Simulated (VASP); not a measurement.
# FeCO3 (R-3c) in VASP: a series of runs

FeCO3 is run at these levels: r2SCAN, r2SCAN+D3(BJ); tasks: single point.

Everything below comes from runs of VASP 6.6.1. Logs are shortened: lines on timing, memory, paths and dates and some standing lists are left out, and cuts for length are marked.

## Step 1: The cell of the first run

The structure is trigonal, space group R-3c (No. 167). The conventional cell has a = 4.462 Å, b = 4.462 Å, c = 13.299 Å, α = 90.00°, β = 90.00°, γ = 120.00°. Fe (site symmetry -3) has 6 O at 1.97 Å within 2.6 Å. Within 1.7 Å of C (site symmetry 32) lie 3 O at 1.24 Å. O (site symmetry 2) has 1 C at 1.24 Å within 1.7 Å.

## Step 2: Single point, r2SCAN

POSCAR

```
FeCO3
1.0
    2.2308814800      1.2879971300      4.4331302700
   -2.2308814800      1.2879971300      4.4331302700
    0.0000000000     -2.5760041300      4.4331302700
Fe C O
2 2 6
Direct
    0.0000000000      0.0000000000      0.0000000000
    0.5000000000      0.5000000000      0.5000000000
    0.2500000000      0.2500000000      0.2500000000
    0.7500000000      0.7500000000      0.7500000000
    0.5279000000      0.9721000000      0.2500000000
    0.2500000000      0.5279000000      0.9721000000
    0.9721000000      0.2500000000      0.5279000000
    0.4721000000      0.0279000000      0.7500000000
    0.7500000000      0.4721000000      0.0279000000
    0.0279000000      0.7500000000      0.4721000000
```

INCAR.step1

```
ALGO = Normal
EDIFF = 1E-4
ENCUT = 520
GGA = PE
ISMEAR = -1
LASPH = True
LCHARG = False
LREAL = False
LWAVE = True
NBANDS = 41
NELM = 100
PREC = Accurate
SIGMA = 0.1
```

INCAR.step2

```
ALGO = Normal
EDIFF = 1E-7
ENCUT = 520
ISIF = 2
ISMEAR = -1
ISTART = 1
LASPH = True
LCHARG = False
LMIXTAU = True
LREAL = False
LWAVE = False
METAGGA = R2SCAN
NBANDS = 41
NELM = 100
PREC = Accurate
SIGMA = 0.1
```

KPOINTS

```
k-points
0
Gamma
  5 5 5
```

Potentials or basis: VASP PAW PBE potentials, release 64 (Fe, C, O).

On the command line:

```console
> cat potpaw_PBE.64/Fe/POTCAR potpaw_PBE.64/C/POTCAR potpaw_PBE.64/O/POTCAR > POTCAR
> cp INCAR.step1 INCAR
> mpirun -np 1 vasp_std > vasp.out
> cp INCAR.step2 INCAR
> mpirun -np 1 vasp_std > vasp.out
```

OUTCAR:

```text
EDIFF = 1E-7
   ENCUT = 520
   ISIF = 2
   ISMEAR = -1
   ISTART = 1
   LASPH = True
   LREAL = False
   METAGGA = R2SCAN
   NELM = 100
   PREC = Accurate

 ion  position               nearest neighbor table
   1  0.000  0.000  0.000-   5 1.97   8 1.97   6 1.97   9 1.97   7 1.97  10 1.97
   2  0.500  0.500  0.500-   5 1.97   8 1.97   7 1.97  10 1.97   9 1.97   6 1.97
   3  0.250  0.250  0.250-   5 1.24   6 1.24   7 1.24
   4  0.750  0.750  0.750-   8 1.24   9 1.24  10 1.24
   5  0.528  0.972  0.250-   3 1.24   2 1.97   1 1.97
   6  0.250  0.528  0.972-   3 1.24   1 1.97   2 1.97
   7  0.972  0.250  0.528-   3 1.24   2 1.97   1 1.97
   8  0.472  0.028  0.750-   4 1.24   2 1.97   1 1.97
   9  0.750  0.472  0.028-   4 1.24   1 1.97   2 1.97
  10  0.028  0.750  0.472-   4 1.24   2 1.97   1 1.97

  LATTYP: Found a trigonal (rhomboedric) cell.
 ALAT       =     5.1272227156
 COS(alpha) =     0.6213668569

  Lattice vectors:

 A1 = (   2.2308814800,   1.2879971300,   4.4331302700)
 A2 = (  -2.2308814800,   1.2879971300,   4.4331302700)
 A3 = (   0.0000000000,  -2.5760041300,   4.4331302700)

Analysis of symmetry for initial positions (statically):
=====================================================================
 Subroutine PRICEL returns:
 Original cell was already a primitive cell.

 Routine SETGRP: Setting up the symmetry group for a
 trigonal (rhombohedral) supercell.

 Subroutine GETGRP returns: Found 12 space group operations
 (whereof  6 operations were pure point group operations)
 out of a pool of 12 trial point group operations.

The static configuration has the point symmetry S_6 .
 The point group associated with its full space group is D_3d.

Analysis of symmetry for dynamics (positions and initial velocities):
=====================================================================
 Subroutine PRICEL returns:
 Original cell was already a primitive cell.

 Routine SETGRP: Setting up the symmetry group for a
 trigonal (rhombohedral) supercell.

 Subroutine GETGRP returns: Found 12 space group operations
 (whereof  6 operations were pure point group operations)
 out of a pool of 12 trial point group operations.

The dynamic configuration has the point symmetry S_6 .
 The point group associated with its full space group is D_3d.

 Subroutine INISYM returns: Found 12 space group operations
 (whereof  6 operations are pure point group operations),
 and found     1 'primitive' translations

----------------------------------------------------------------------------------------

                                     Primitive cell

  volume of cell :      76.4283

  direct lattice vectors                    reciprocal lattice vectors
     2.230881480  1.287997130  4.433130270     0.224126653  0.129399544  0.075191510
    -2.230881480  1.287997130  4.433130270    -0.224126653  0.129399544  0.075191510
     0.000000000 -2.576004130  4.433130270     0.000000000 -0.258799087  0.075191222

  length of vectors
     5.127222716  5.127222716  5.127225494     0.269500950  0.269500950  0.269500812

  position of ions in fractional coordinates (direct lattice)
     0.000000000  0.000000000  0.000000000
     0.500000000  0.500000000  0.500000000
     0.250000000  0.250000000  0.250000000
     0.750000000  0.750000000  0.750000000
     0.527900000  0.972100000  0.250000000
     0.250000000  0.527900000  0.972100000
     0.972100000  0.250000000  0.527900000
     0.472100000  0.027900000  0.750000000
     0.750000000  0.472100000  0.027900000
     0.027900000  0.750000000  0.472100000

  ion indices of the primitive-cell ions
   primitive index   ion index
                 1           1
                 2           2
                 3           3
                 4           4
                 5           5
                 6           6
                 7           7
                 8           8
                 9           9
                10          10

----------------------------------------------------------------------------------------

 KPOINTS: k-points

Automatic generation of k-mesh.
 Grid dimensions read from file:
 generate k-points for:    5    5    5

 Generating k-lattice:

  Cartesian coordinates                     Fractional coordinates (reciprocal lattice)
     0.044825331  0.025879909  0.015038302     0.200000000  0.000000000  0.000000000
    -0.044825331  0.025879909  0.015038302     0.000000000  0.200000000  0.000000000
     0.000000000 -0.051759817  0.015038244     0.000000000  0.000000000  0.200000000

  Length of vectors
     0.053900190  0.053900190  0.053900162

  Shift w.r.t. Gamma in fractional coordinates (k-lattice)
     0.000000000  0.000000000  0.000000000

 Subroutine IBZKPT returns following result:
 ===========================================

 Found     19 irreducible k-points:

 Following reciprocal coordinates:
            Coordinates               Weight
  0.000000  0.000000  0.000000      1.000000
  0.200000  0.000000  0.000000      6.000000
  0.400000  0.000000  0.000000      6.000000
  0.200000  0.200000  0.000000      6.000000
  0.400000  0.200000  0.000000     12.000000
 -0.400000  0.200000 -0.000000     12.000000
[... 11 lines left out ...]
  0.400000  0.400000  0.400000      2.000000
 -0.400000  0.400000  0.400000      6.000000
   k-points           NKPTS =     19   k-points in BZ     NKDIM =     19   number of bands    NBANDS=     41
   number of dos      NEDOS =    301   number of ions     NIONS =     10
   total plane-waves  NPLWV =  64000
   dimension x,y,z NGX =    40 NGY =   40 NGZ =   40
   dimension x,y,z NGXF=    80 NGYF=   80 NGZF=   80
   ions per type =               2   2   6
   NGX,Y,Z   is equivalent  to a cutoff of  12.97, 12.97, 12.97 a.u.
   NGXF,Y,Z  is equivalent  to a cutoff of  25.94, 25.94, 25.94 a.u.
 SYSTEM =  unknown system
   PREC   = accura    normal or accurate (medium, high low for compatibility)
   ISTART =      1    job   : 0-new  1-cont  2-samecut
   ICHARG =      0    charge: 1-file 2-atom 10-const
   ISPIN  =      1    spin polarized calculation?
   LNONCOLLINEAR =      F non collinear calculations
   LSORBIT =      F    spin-orbit coupling
   LASPH  =      T    aspherical Exc in radial PAW
   ENCUT  =  520.0 eV  38.22 Ry    6.18 a.u.   9.53  9.53  9.53*2*pi/ulx,y,z
   NELM   =    100;   NELMIN=  2; NELMDL=  0     # of ELM steps
   EDIFF  = 0.1E-06   stopping-criterion for ELM
   LREAL  =      F    real-space projection
   EDIFFG = 0.1E-05   stopping-criterion for IOM
   NSW    =      0    number of steps for IOM
   IBRION =     -1    ionic relax: 0-MD 1-quasi-New 2-CG
   NFREE  =      0    steps in history (QN), initial steepest desc. (CG)
   ISIF   =      2    stress and relaxation
   ISYM   =      2    0-nonsym 1-usesym 2-fastsym
   POTIM  = 0.5000    time-step for ionic-motion
   TEBEG  =    0.0;   TEEND  =   0.0 temperature during run
   PSTRESS=    0.0 pullay stress
   NELECT =      60.0000    total number of electrons
   NUPDOWN=      -1.0000    fix difference up-down
   EMIN   =  10.00;   EMAX   =-10.00  energy-range for DOS
   EFERMI =   0.00;   METHOD = LEGACY
   ISMEAR =    -1;   SIGMA  =   0.10  broadening in eV -4-tet -1-fermi 0-gaus
   EFERMI_NEDOS =   21; number of points for ismear=-14 and -15
   IALGO  =     38    algorithm
   IMIX   =      4    mixing-type and parameters
     AMIX     =   0.40;   BMIX     =  1.00
     AMIX_MAG =   1.60;   BMIX_MAG =  1.00
  volume/ion in A,a.u.               =       7.64        51.58
  Fermi-wavevector in a.u.,A,eV,Ry     =   1.510221  2.853904 31.031724  2.280767
  Thomas-Fermi vector in A             =   2.620440
   LORBIT       =      0    0 simple, 1 ext, 2 COOP (PROOUT), +10 PAW based schemes
   METAGGA = R2SCAN    functional components
   LHFCALC =     F    Hartree Fock is set to
   AEXX    =    0.0000 exact exchange contribution
   IVDW    =     0    specifies the selected vdW correction
   LEPSILON=     F    determine dielectric tensor
   LRPA    =     F    only Hartree local field effects (RPA)
 non-spin polarized calculation
  energy-cutoff  :      520.00
  volume of cell :       76.43
 maximum number of plane-waves:      2074
 NGX is ok and might be reduce to    40
   NGX = 19   NGY = 19   NGZ = 19

 number of electron      60.0000009 magnetization

 Free energy of the ion-electron system (eV)
  ---------------------------------------------------
  ext. energy  EPLUGINS =         0.00000000
  ---------------------------------------------------
  free energy    TOTEN  =       -95.68771998 eV

  energy without entropy =      -95.68748097  energy(sigma->0) =      -95.68760048

 E-fermi :   7.2946     XC(G=0): -13.0878

 val. band max:        6.3480187071   @ k =   0.4000   0.4000   0.0000
 cond. band min:       8.1520867220   @ k =  -0.2000   0.2000   0.0000
 fundamental gap:      1.8040680149
 Fermi energy:         7.2945812522

 k-point     1 :       0.0000    0.0000    0.0000
  band No.  band energies     occupation
      1     -21.3114      2.00000
      2     -20.2987      2.00000
      3     -17.3194      2.00000
      4     -17.3194      2.00000
      5     -16.8743      2.00000
      6     -16.8743      2.00000
[... 33 lines left out ...]
     40      18.8640      0.00000
     41      18.8640      0.00000

 k-point     2 :       0.2000    0.0000    0.0000
  band No.  band energies     occupation
      1     -21.1799      2.00000
      2     -20.3662      2.00000
      3     -17.3212      2.00000
      4     -17.2962      2.00000
      5     -17.0109      2.00000
      6     -16.9529      2.00000
[... 737 lines left out ...]
     40      18.5780      0.00000
     41      18.9937      0.00000

 k-point    19 :      -0.4000    0.4000    0.4000
  band No.  band energies     occupation
      1     -20.8164      2.00000
      2     -20.7382      2.00000
      3     -17.3299      2.00000
      4     -17.2139      2.00000
      5     -17.0645      2.00000
      6     -17.0338      2.00000
[... 33 lines left out ...]
     40      17.4087      0.00000
     41      17.8657      0.00000

------------------------ aborting loop because EDIFF is reached ----------------------------------------

  FORCE on cell =-STRESS in cart. coord.  units (eV):
  Direction    XX          YY          ZZ          XY          YZ          ZX
  --------------------------------------------------------------------------------------
  -------------------------------------------------------------------------------------
  Total       17.4955769     17.4955877      6.7561948      0.0000000     -0.0000050      0.0000000
  in kB      366.7622283    366.7624544    141.6310583      0.0000000     -0.0001051      0.0000000
  external PRESSURE =     291.7185804 kB  Pullay stress =       0.0000000 kB

 VOLUME and BASIS-vectors are now :
 -----------------------------------------------------------------------------
  energy-cutoff  :      520.00
  volume of cell :       76.43
      direct lattice vectors                 reciprocal lattice vectors
     2.230881480  1.287997130  4.433130270     0.224126653  0.129399544  0.075191510
    -2.230881480  1.287997130  4.433130270    -0.224126653  0.129399544  0.075191510
     0.000000000 -2.576004130  4.433130270     0.000000000 -0.258799087  0.075191222

 POSITION                                       TOTAL-FORCE (eV/Angst)
 -----------------------------------------------------------------------------------
      0.00000      0.00000      0.00000         0.000000     -0.000000     -0.000000
      0.00000     -0.00000      6.64970         0.000000      0.000000     -0.000000
      0.00000     -0.00000      3.32485         0.000000     -0.000000     -0.000000
      0.00000     -0.00001      9.97454         0.000000      0.000000     -0.000000
     -0.99096      1.28799      7.75798         3.595197     -0.000000      0.000000
     -0.61996     -1.50220      7.75798        -1.797598      3.113533     -0.000000
      1.61092      0.21419      7.75798        -1.797598     -3.113533     -0.000000
      0.99096     -1.28800      5.54141        -3.595197      0.000000     -0.000000
      0.61996      1.50219      5.54141         1.797598     -3.113533     -0.000000
     -1.61092     -0.21420      5.54141         1.797598      3.113533     -0.000000
 -----------------------------------------------------------------------------------
    total drift:                               -0.000000      0.000000      0.000000

  FREE ENERGIE OF THE ION-ELECTRON SYSTEM (eV)
  ---------------------------------------------------
  free  energy   TOTEN  =       -95.6877199806 eV

  energy  without entropy=      -95.6874809711  energy(sigma->0) =      -95.68760048
```

It took 6.9 min on 1 thread of AMD EPYC 9R45 (Zen 5), shared host; peak memory 0.24 GiB.

What came out:

```
Free energy            : -95.6877 eV
Pressure               : 29.2 GPa
Largest force          : 3.595 eV/Å
Band gap on the k mesh : 1.80 eV, indirect (least direct gap 1.86 eV)
```

Forces on the atoms (eV/Å):
```
Fe   0.000  0.000  0.000
Fe   0.000  0.000  0.000
C    0.000  0.000  0.000
C    0.000  0.000  0.000
O    3.595  0.000  0.000
O   -1.798  3.114  0.000
O   -1.798 -3.114  0.000
O   -3.595  0.000  0.000
O    1.798 -3.114  0.000
O    1.798  3.114  0.000
```

Levels at points of the mesh, in eV from the valence-band top:
```csv
k point,band 26,band 27,band 28,band 29,band 30,band 31,band 32,band 33,band 34,band 35
"(0.00, 0.00, 0.00)",-0.49,-0.49,-0.39,-0.39,-0.25,2.15,2.15,2.96,2.96,3.33
```

Caveat: the PAW data sets were made with another functional, which shifts forces and pressure a little. Spin polarisation is off, so any magnetic state and its effect on volume and gap are missing.

[end of part 1 of 2]
